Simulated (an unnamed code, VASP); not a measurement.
# Cross-check of CaS between VASP and the unnamed code, part 2 of 2

Wanted: the spread between two codes on one cell, functional and k mesh.  The cell comes out of the VASP series on this material, whose earlier steps may have relaxed, scaled or displaced it; both programs get it as it stands.

VASP 6.6.1 and the unnamed code.

So far: The starting structure; the unnamed code: zone-centre phonons, PBE.

## 3. VASP: zone-centre phonons, PBE

Level of this step: PBE; plane waves and PAW (Ca_sv, S) (VASP).

The same cell, functional and mesh now go to VASP, with its own data sets and cutoff.

Lines of VASP's logs that name or quote its potential files are left out.

The input, INCAR:

```
SYSTEM = CaS
PREC = Accurate
ENCUT = 400
EDIFF = 1E-08
NELM = 100
ISMEAR = 0
SIGMA = 0.02
LREAL = .FALSE.
ALGO = Normal
GGA = PE
NBANDS = 14
LORBIT = 11
LWAVE = .FALSE.
LCHARG = .FALSE.
KPAR = 4
IBRION = 8
LEPSILON = .TRUE.
```

The input, POSCAR:

```
CaS
1.0
    0.0000000000      2.8430000000      2.8430000000
    2.8430000000      0.0000000000      2.8430000000
    2.8430000000      2.8430000000      0.0000000000
Ca S
1 1
Direct
    0.0000000000      0.0000000000      0.0000000000
    0.5000000000      0.5000000000      0.5000000000
```

The input, KPOINTS:

```
Automatic mesh
0
Gamma
12 12 12
0 0 0
```

PAW data sets: Ca_sv and S (PBE family, release 64).

The run is started by

```
$ mpirun -np 4 vasp_std
```

Numbers of over 12 decimals in the logs are rounded to 6 here.

The log of the run:

```text
[banner, memory and clock lines left out]
running    4 mpi-ranks, on    1 nodes
 distrk:  each k-point on    1 cores,    4 groups
 distr:  one band on    1 cores,    1 groups

 POSCAR found type information on POSCAR CaS
 POSCAR found :  2 types and       2 ions
 LDA part: xc-table for (Slater+PW92), standard interpolation
 POSCAR, INCAR and KPOINTS ok, starting setup
 FFT: planning ... GRIDC
 FFT: planning ... GRID_SOFT
 FFT: planning ... GRID
 WAVECAR not read
 entering main loop
       N       E                     dE             d eps       ncg     rms          rms(c)
DAV:   1     0.967604279044E+02    0.96760E+02   -0.66373E+03  2016   0.879E+02
DAV:   2    -0.640500763911E+01   -0.10317E+03   -0.98085E+02  2466   0.239E+02
DAV:   3    -0.104126468410E+02   -0.40076E+01   -0.39782E+01  2694   0.464E+01
DAV:   4    -0.106163325315E+02   -0.20369E+00   -0.20359E+00  2986   0.923E+00
DAV:   5    -0.106180409373E+02   -0.17084E-02   -0.17083E-02  2694   0.940E-01    0.506E+00
DAV:   6    -0.103632425339E+02    0.25480E+00   -0.47549E-01  2388   0.345E+00    0.341E+00
DAV:   7    -0.103557993220E+02    0.74432E-02   -0.11676E-01  2774   0.210E+00    0.179E+00
DAV:   8    -0.103622828672E+02   -0.64835E-02   -0.19054E-02  2148   0.119E+00    0.231E-01
DAV:   9    -0.103620192227E+02    0.26364E-03   -0.11567E-03  2532   0.316E-01    0.834E-02
DAV:  10    -0.103622641740E+02   -0.24495E-03   -0.33302E-04  2694   0.134E-01    0.269E-02
DAV:  11    -0.103623040850E+02   -0.39911E-04   -0.82782E-05  2214   0.801E-02    0.210E-02
DAV:  12    -0.103623035273E+02    0.55767E-06   -0.42069E-06  2764   0.142E-02    0.748E-03
DAV:  13    -0.103623033347E+02    0.19266E-06   -0.76511E-07  2400   0.602E-03    0.168E-03
DAV:  14    -0.103623032429E+02    0.91754E-07   -0.20675E-08  2450   0.126E-03    0.129E-03
DAV:  15    -0.103623032887E+02   -0.45758E-07   -0.65807E-09  1212   0.649E-04    0.881E-05
DAV:  16    -0.103623032952E+02   -0.65245E-08   -0.10961E-09  1104   0.251E-04
   1 F= -.10362303E+02 E0= -.10362303E+02  d E =-.622016E-11
 Linear response reoptimize wavefunctions to high precision
DAV:   1    -0.103623032933E+02    0.19163E-08   -0.17131E-10  1404   0.101E-04
DAV:   2    -0.103623032933E+02   -0.27057E-10   -0.57346E-11  1104   0.437E-05
 Linear response G [H, r] |phi>, progress :
  Direction:   1
       N       E                     dE             d eps       ncg     rms
RMM:   1    -0.573809930889E+02   -0.57381E+02    0.57908E+02  3636   0.158E+02
RMM:   2    -0.576633135840E+02   -0.28232E+00   -0.13094E+01  3696   0.268E+01
RMM:   3    -0.585142416809E+02   -0.85093E+00   -0.34575E+00  4511   0.910E+00
RMM:   4    -0.586356030866E+02   -0.12136E+00   -0.11091E+00  4914   0.345E+00
RMM:   5    -0.586686238366E+02   -0.33021E-01   -0.19179E-01  4820   0.139E+00
RMM:   6    -0.586740304155E+02   -0.54066E-02   -0.39809E-02  4984   0.605E-01
RMM:   7    -0.586751633262E+02   -0.11329E-02   -0.68919E-03  5020   0.260E-01
RMM:   8    -0.586751540151E+02    0.93111E-05    0.42821E-03  5064   0.122E-01
RMM:   9    -0.586754139278E+02   -0.25991E-03    0.61278E-03  5004   0.549E-02
RMM:  10    -0.586754234781E+02   -0.95503E-05    0.12334E-03  4980   0.269E-02
RMM:  11    -0.586754003120E+02    0.23166E-04    0.19360E-04  4880   0.132E-02
RMM:  12    -0.586754016262E+02   -0.13142E-05    0.30075E-04  4764   0.690E-03
RMM:  13    -0.586754011167E+02    0.50954E-06    0.35446E-05  4560   0.355E-03
RMM:  14    -0.586754032090E+02   -0.20923E-05    0.34150E-05  4345   0.205E-03
RMM:  15    -0.586754067485E+02   -0.35395E-05   -0.26321E-05  4004   0.129E-03
RMM:  16    -0.586754010889E+02    0.56595E-05    0.32421E-05  3626   0.888E-04
RMM:  17    -0.586754009957E+02    0.93212E-07    0.69231E-06  3286   0.662E-04
RMM:  18    -0.586754004874E+02    0.50830E-06    0.11085E-05  3052   0.548E-04
RMM:  19    -0.586754020445E+02   -0.15571E-05   -0.68009E-05  2837   0.492E-04
RMM:  20    -0.586754009775E+02    0.10670E-05    0.37397E-05  2673   0.458E-04
RMM:  21    -0.586754011154E+02   -0.13796E-06   -0.45416E-06  2571   0.440E-04
RMM:  22    -0.586754004829E+02    0.63257E-06    0.13573E-05  2468   0.431E-04
RMM:  23    -0.586754019161E+02   -0.14332E-05   -0.45865E-05  2361   0.424E-04
 Linear response G [H, r] |phi>, progress :
  Direction:   2
       N       E                     dE             d eps       ncg     rms
RMM:   1    -0.552892356376E+02   -0.55289E+02    0.55909E+02  3662   0.152E+02
RMM:   2    -0.529598631120E+02    0.23294E+01   -0.13538E+01  3694   0.266E+01
RMM:   3    -0.534409316818E+02   -0.48107E+00   -0.21202E+00  4488   0.832E+00
RMM:   4    -0.535153772937E+02   -0.74446E-01   -0.55425E-01  4917   0.285E+00
RMM:   5    -0.535346990784E+02   -0.19322E-01   -0.10370E-01  4908   0.111E+00
RMM:   6    -0.535376571994E+02   -0.29581E-02   -0.19897E-02  5042   0.468E-01
RMM:   7    -0.535382265696E+02   -0.56937E-03   -0.32996E-03  5094   0.206E-01
[...]
RMM:  10    -0.568846775499E+00   -0.31076E-04   -0.62919E-05 11039   0.722E-03    0.158E-03
RMM:  11    -0.568839928713E+00    0.68468E-05   -0.41250E-05 10778   0.375E-03    0.456E-04
RMM:  12    -0.568841692151E+00   -0.17634E-05   -0.15998E-05 10922   0.182E-03    0.376E-04
RMM:  13    -0.568838155654E+00    0.35365E-05   -0.82182E-06 10753   0.816E-04    0.117E-04
[...]
RMM:  15    -0.568838925827E+00   -0.28721E-06   -0.14788E-06 10094   0.170E-04    0.187E-05
RMM:  16    -0.568838776940E+00    0.14889E-06   -0.65501E-07  7904   0.848E-05    0.154E-05
RMM:  17    -0.568838895524E+00   -0.11858E-06   -0.29715E-07  6202   0.563E-05    0.221E-06
 change of polarisation eV/A/(eV/A) component  2 :     0.143     1.021     0.010
 dielectric tensor                  component  2 :     0.564     5.021     0.041
 Linear response to external field, progress :
  Direction:   3
       N       E                     dE             d eps       ncg     rms          rms(c)
RMM:   1    -0.540113684870E+00   -0.54011E+00   -0.19362E+00 10320   0.493E+00
RMM:   2    -0.565062735479E+00   -0.24949E-01   -0.83396E-02  8815   0.116E+00    0.152E+00
RMM:   3    -0.523093342891E+00    0.41969E-01   -0.10437E-01  9045   0.151E+00    0.761E-01
RMM:   4    -0.543879609288E+00   -0.20786E-01   -0.53511E-02  9782   0.113E+00    0.252E-01
RMM:   5    -0.566401707694E+00   -0.22522E-01   -0.53614E-03  9767   0.452E-01    0.738E-02
RMM:   6    -0.566915797419E+00   -0.51409E-03   -0.15153E-03 10560   0.179E-01    0.354E-02
RMM:   7    -0.568592587218E+00   -0.16768E-02   -0.28203E-04 10240   0.850E-02    0.804E-03
RMM:   8    -0.568762238334E+00   -0.16965E-03   -0.13527E-04 11042   0.370E-02    0.746E-03
RMM:   9    -0.568814758738E+00   -0.52520E-04   -0.95295E-05 11032   0.155E-02    0.378E-03
RMM:  10    -0.568846814967E+00   -0.32056E-04   -0.48667E-05 11065   0.725E-03    0.168E-03
RMM:  11    -0.568839451848E+00    0.73631E-05   -0.29431E-05 10801   0.381E-03    0.457E-04
RMM:  12    -0.568841089462E+00   -0.16376E-05   -0.12358E-05 10982   0.180E-03    0.318E-04
RMM:  13    -0.568838143746E+00    0.29457E-05   -0.59295E-06 10903   0.797E-04    0.105E-04
RMM:  14    -0.568838724944E+00   -0.58120E-06   -0.27579E-06 11080   0.366E-04    0.118E-05
RMM:  15    -0.568838862881E+00   -0.13794E-06   -0.13248E-06 10147   0.170E-04    0.110E-05
RMM:  16    -0.568838778267E+00    0.84613E-07   -0.53253E-07  7760   0.837E-05    0.148E-05
RMM:  17    -0.568838899463E+00   -0.12120E-06   -0.31317E-07  6186   0.565E-05    0.188E-06
 change of polarisation eV/A/(eV/A) component  3 :     0.028     0.118     1.021
 dielectric tensor                  component  3 :     0.110     0.466     5.021
 Linear response DOF=           2
 Linear response progress:
  Degree of freedom:   1/  2
       N       E                     dE             d eps       ncg     rms          rms(c)
RMM:   1    -0.458613099718E+00   -0.45861E+00    0.94407E-01  5175   0.117E+01
RMM:   2    -0.409155236074E+00    0.49458E-01   -0.83434E-02  7297   0.256E+00    0.203E-01
RMM:   3    -0.409927896841E+00   -0.77266E-03   -0.18387E-02  9379   0.748E-01    0.142E-01
RMM:   4    -0.410508645053E+00   -0.58075E-03   -0.32669E-03 10416   0.296E-01    0.737E-02
RMM:   5    -0.410682088969E+00   -0.17344E-03   -0.46758E-04 10043   0.117E-01    0.711E-03
RMM:   6    -0.410736868453E+00   -0.54779E-04   -0.15572E-04 11077   0.556E-02    0.102E-02
RMM:   7    -0.410743540569E+00   -0.66721E-05   -0.35938E-05 10671   0.265E-02    0.247E-03
RMM:   8    -0.410730420046E+00    0.13121E-04   -0.23939E-05 11171   0.143E-02    0.725E-04
RMM:   9    -0.410730385492E+00    0.34554E-07   -0.10432E-05 11519   0.808E-03    0.126E-03
RMM:  10    -0.410730110638E+00    0.27485E-06   -0.77191E-06 11108   0.532E-03    0.302E-04
RMM:  11    -0.410730010140E+00    0.10050E-06   -0.62801E-06 11607   0.367E-03    0.175E-04
RMM:  12    -0.410730257290E+00   -0.24715E-06   -0.57810E-06 11627   0.280E-03    0.637E-05
RMM:  13    -0.410730414264E+00   -0.15697E-06   -0.31497E-06 12054   0.223E-03    0.568E-05
RMM:  14    -0.410730223919E+00    0.19035E-06   -0.13345E-06 10563   0.190E-03    0.105E-04
[...]
RMM:  27    -0.410732581002E+00   -0.85756E-08    0.32031E-07 10591   0.346E-04    0.128E-05
RMM:  28    -0.410732723885E+00   -0.14288E-06   -0.12815E-07 11106   0.314E-04    0.537E-06
RMM:  29    -0.410732736471E+00   -0.12585E-07    0.26227E-07 10183   0.270E-04    0.437E-06
RMM:  30    -0.410732811211E+00   -0.74740E-07   -0.11807E-07 10128   0.243E-04    0.388E-06
RMM:  31    -0.410732790726E+00    0.20485E-07    0.14343E-07  9064   0.213E-04    0.628E-06
RMM:  32    -0.410732803613E+00   -0.12887E-07   -0.26290E-08  7620   0.191E-04    0.899E-06
RMM:  33    -0.410732783193E+00    0.20421E-07    0.13507E-07  8837   0.173E-04    0.128E-05
RMM:  34    -0.410732792620E+00   -0.94268E-08    0.67248E-08  5840   0.153E-04    0.144E-05
 first order change of Fermi-energy   0.18396E-03
 force on displaced ion       1 direction 1 :  -3.261   0.000   0.000
 Born effective charge ion    1 direction 1 :   2.363   0.000   0.000
 Linear response progress:
  Degree of freedom:   2/  2
       N       E                     dE             d eps       ncg     rms          rms(c)
RMM:   1    -0.117146388049E+00   -0.11715E+00   -0.68112E-02 10684   0.165E+00
RMM:   2    -0.108012064101E+00    0.91343E-02   -0.92708E-03  8898   0.496E-01    0.116E-01
RMM:   3    -0.108699914811E+00   -0.68785E-03   -0.83138E-04  8603   0.154E-01    0.396E-02
RMM:   4    -0.109476385199E+00   -0.77647E-03   -0.23776E-04  8622   0.682E-02    0.191E-02
RMM:   5    -0.109578254891E+00   -0.10187E-03   -0.46323E-05  9752   0.259E-02    0.149E-02
RMM:   6    -0.109607277719E+00   -0.29023E-04   -0.72062E-06  8976   0.137E-02    0.387E-03
RMM:   7    -0.109629813882E+00   -0.22536E-04   -0.26821E-06  9822   0.558E-03    0.147E-03
RMM:   8    -0.109621882094E+00    0.79318E-05    0.79187E-06 10263   0.249E-03    0.500E-04
RMM:   9    -0.109625433961E+00   -0.35519E-05   -0.10499E-05 10527   0.103E-03    0.107E-04
RMM:  10    -0.109625158029E+00    0.27593E-06    0.14616E-05 10737   0.475E-04    0.564E-05
RMM:  11    -0.109624436542E+00    0.72149E-06    0.43543E-07 10684   0.205E-04    0.256E-05
RMM:  12    -0.109624399991E+00    0.36551E-07   -0.67403E-07 11121   0.851E-05    0.293E-05
RMM:  13    -0.109624393867E+00    0.61239E-08    0.28421E-07 11011   0.370E-05    0.658E-06
RMM:  14    -0.109624375757E+00    0.18111E-07   -0.75349E-08 10672   0.180E-05    0.551E-06
RMM:  15    -0.109624383710E+00   -0.79529E-08   -0.37830E-09 10502   0.903E-06    0.153E-06
 first order change of Fermi-energy   0.37339E-03
 force on displaced ion       2 direction 1 :  -3.264   0.000   0.000
 Born effective charge ion    2 direction 1 :  -2.364   0.000   0.000
 Born effective charges drift removed
 Linear response finished
```

From OUTCAR (step 3):

```text
ion  position               nearest neighbor table
   1  0.000  0.000  0.000-   2 2.84   2 2.84   2 2.84   2 2.84   2 2.84   2 2.84
   2  0.500  0.500  0.500-   1 2.84   1 2.84   1 2.84   1 2.84   1 2.84   1 2.84

  LATTYP: Found a face centered cubic cell.
 ALAT       =     5.6860000000

 Subroutine GETGRP returns: Found 48 space group operations
 (whereof 48 operations were pure point group operations)

The static configuration has the point symmetry O_h .

 Found     72 irreducible k-points:

   k-points           NKPTS =     72   k-points in BZ     NKDIM =     72   number of bands    NBANDS=     14

   dimension x,y,z NGX =    28 NGY =   28 NGZ =   28
   dimension x,y,z NGXF=    56 NGYF=   56 NGZF=   56

   ENCUT  =  400.0 eV  29.40 Ry    5.42 a.u.   6.56  6.56  6.56*2*pi/ulx,y,z

   NELECT =      16.0000    total number of electrons

 k-points in reciprocal lattice and weights: Automatic mesh
   0.00000000  0.00000000  0.00000000       0.001
   0.08333333  0.00000000  0.00000000       0.005
   0.16666667  0.00000000  0.00000000       0.005
   0.25000000  0.00000000  0.00000000       0.005
   0.33333333  0.00000000  0.00000000       0.005
   0.41666667  0.00000000  0.00000000       0.005
   0.50000000  0.00000000  0.00000000       0.002
   0.08333333  0.08333333  0.00000000       0.003
   0.16666667  0.08333333  0.00000000       0.014
[...]
-0.33333333  0.50000000  0.16666667       0.007
  -0.25000000  0.50000000  0.25000000       0.003

 average (electrostatic) potential at core
       1 -45.2733       2 -86.7580

  Total        0.2773178      0.2773178      0.2773178     -0.0000000      0.0000000     -0.0000000
  in kB        9.6678024      9.6678024      9.6678024     -0.0000000      0.0000000     -0.0000000
  external PRESSURE =       9.6678024 kB  Pullay stress =       0.0000000 kB

  energy-cutoff  :      400.00
  volume of cell :       45.96
      direct lattice vectors                 reciprocal lattice vectors
     0.000000000  2.843000000  2.843000000    -0.175870559  0.175870559  0.175870559
     2.843000000  0.000000000  2.843000000     0.175870559 -0.175870559  0.175870559
     2.843000000  2.843000000  0.000000000     0.175870559  0.175870559 -0.175870559

 POSITION                                       TOTAL-FORCE (eV/Angst)
 -----------------------------------------------------------------------------------
      0.00000      0.00000      0.00000         0.000000     -0.000000      0.000000
      2.84300      2.84300      2.84300        -0.000000      0.000000     -0.000000
 -----------------------------------------------------------------------------------
    total drift:                                0.000000      0.000000      0.000000

 MACROSCOPIC STATIC DIELECTRIC TENSOR (including local field effects in DFT)
 ------------------------------------------------------
           5.020719     0.000000     0.000000
           0.000000     5.020719     0.000000
           0.000000    -0.000000     5.020719
 ------------------------------------------------------

 PIEZOELECTRIC TENSOR (including local field effects)  for field in x, y, z        (C/m^2)
          XX          YY          ZZ          XY          YZ          ZX
  --------------------------------------------------------------------------------
  x     0.00000     0.00000     0.00000     0.00000     0.00000     0.00000
  y     0.00000     0.00000     0.00000     0.00000     0.00000     0.00000
  z     0.00000     0.00000     0.00000     0.00000     0.00000     0.00000

 BORN EFFECTIVE CHARGES (including local field effects) (in |e|, cummulative output)
 ---------------------------------------------------------------------------------
 ion    1
    1     2.36342    -0.00000     0.00000
    2     0.00000     2.36342     0.00000
    3     0.00000     0.00000     2.36342
 ion    2
    1    -2.36342     0.00000    -0.00000
    2    -0.00000    -2.36342    -0.00000
    3     0.00000    -0.00000    -2.36342

 Eigenvectors and eigenvalues of the dynamical matrix
 ----------------------------------------------------

   1 f  =    6.690402 THz    42.037034 2PiTHz  223.167781 cm-1    27.669266 meV
             X         Y         Z           dx          dy          dz
      0.000000  0.000000  0.000000    -0.000918   -0.268191    0.610225
      2.843000  2.843000  2.843000     0.001026    0.299934   -0.682449

   2 f  =    6.690402 THz    42.037034 2PiTHz  223.167781 cm-1    27.669266 meV
             X         Y         Z           dx          dy          dz
      0.000000  0.000000  0.000000    -0.001716   -0.610222   -0.268193
      2.843000  2.843000  2.843000     0.001919    0.682447    0.299935

   3 f  =    6.690402 THz    42.037034 2PiTHz  223.167781 cm-1    27.669266 meV
             X         Y         Z           dx          dy          dz
      0.000000  0.000000  0.000000    -0.666557    0.001940   -0.000150
      2.843000  2.843000  2.843000     0.745449   -0.002170    0.000167

   4 f/i=    0.001150 THz     0.007223 2PiTHz    0.038343 cm-1     0.004754 meV
             X         Y         Z           dx          dy          dz
      0.000000  0.000000  0.000000     0.277428    0.687641    0.076696
      2.843000  2.843000  2.843000     0.248067    0.614867    0.068579

   5 f/i=    0.001150 THz     0.007223 2PiTHz    0.038343 cm-1     0.004754 meV
             X         Y         Z           dx          dy          dz
      0.000000  0.000000  0.000000    -0.690184    0.269208    0.082896
      2.843000  2.843000  2.843000    -0.617141    0.240717    0.074123

   6 f/i=    0.001150 THz     0.007223 2PiTHz    0.038343 cm-1     0.004754 meV
             X         Y         Z           dx          dy          dz
      0.000000  0.000000  0.000000    -0.048770    0.101860   -0.736848
      2.843000  2.843000  2.843000    -0.043608    0.091080   -0.658866

 MACROSCOPIC STATIC DIELECTRIC TENSOR IONIC CONTRIBUTION
 ------------------------------------------------------
           6.741378    -0.000000    -0.000000
          -0.000000     6.741378     0.000000
          -0.000000     0.000000     6.741378
 ------------------------------------------------------

 ELASTIC MODULI CONTR FROM IONIC RELAXATION (kBar)
 Direction    XX          YY          ZZ          XY          YZ          ZX
 --------------------------------------------------------------------------------
 XX           0.0000      0.0000      0.0000      0.0000      0.0000      0.0000
 YY           0.0000      0.0000      0.0000      0.0000      0.0000      0.0000
 ZZ           0.0000      0.0000      0.0000      0.0000      0.0000      0.0000
 XY           0.0000      0.0000      0.0000      0.0000      0.0000      0.0000
 YZ           0.0000      0.0000      0.0000      0.0000      0.0000      0.0000
 ZX           0.0000      0.0000      0.0000      0.0000      0.0000      0.0000
 --------------------------------------------------------------------------------

 PIEZOELECTRIC TENSOR IONIC CONTR  for field in x, y, z        (C/m^2)
          XX          YY          ZZ          XY          YZ          ZX
  --------------------------------------------------------------------------------
  x     0.00000     0.00000     0.00000     0.00000     0.00000     0.00000
  y     0.00000     0.00000     0.00000     0.00000     0.00000     0.00000
  z     0.00000     0.00000     0.00000     0.00000     0.00000     0.00000
```

The gap is read on the k-mesh alone, so it is an upper bound where the band edges lie off the mesh. Energies printed during the response cycles are not total energies of the cell.

## 4. Comparison

Known differences besides the PAW data sets themselves: the cutoff is 420 eV in the unnamed code and 400 eV in VASP; VASP leaves aspherical gradient terms in its spheres out (LASPH is not set), the unnamed code keeps them. Total energies have different zeros and are not compared.

The two programs side by side:

| quantity | unnamed code | VASP | difference |
| --- | --- | --- | --- |
| ε∞ xx | 5.02 | 5.02 | -0.09 % |
| ε∞ yy | 5.02 | 5.02 | -0.09 % |
| ε∞ zz | 5.02 | 5.02 | -0.09 % |
| Born charge of Ca1 (mean of the diagonal) (e) | 2.36 | 2.36 | 0.00 |
| Born charge of S2 (mean of the diagonal) (e) | -2.36 | -2.36 | 0.00 |
| mode 4 to 6 (cm⁻¹) | 221.6 | 223.2 | -0.69 % |

## 5. Summary of results

```
difference in mode 4 to 6 (zone-centre phonons, PBE) : -0.69 %
```

The difference in mode 4 to 6 is -0.69 % (zone-centre phonons, PBE), within the 3 % picked in this series as the mark of a large difference. How closely two codes agree says nothing of how well the functional describes the real material.

[Lines on the potential files, build, host, timing and source positions are cut from VASP's logs without a mark.]

[Logs are printed without paths, hosts, clocks, repeated set-up lines and the standing remarks that a program may print on its own settings, such as how far it seeks lower states.]

[Hosts, paths, dates, database ids (printed as entryN), source tags and the programs' standing remarks are cut or masked in the printed files.]
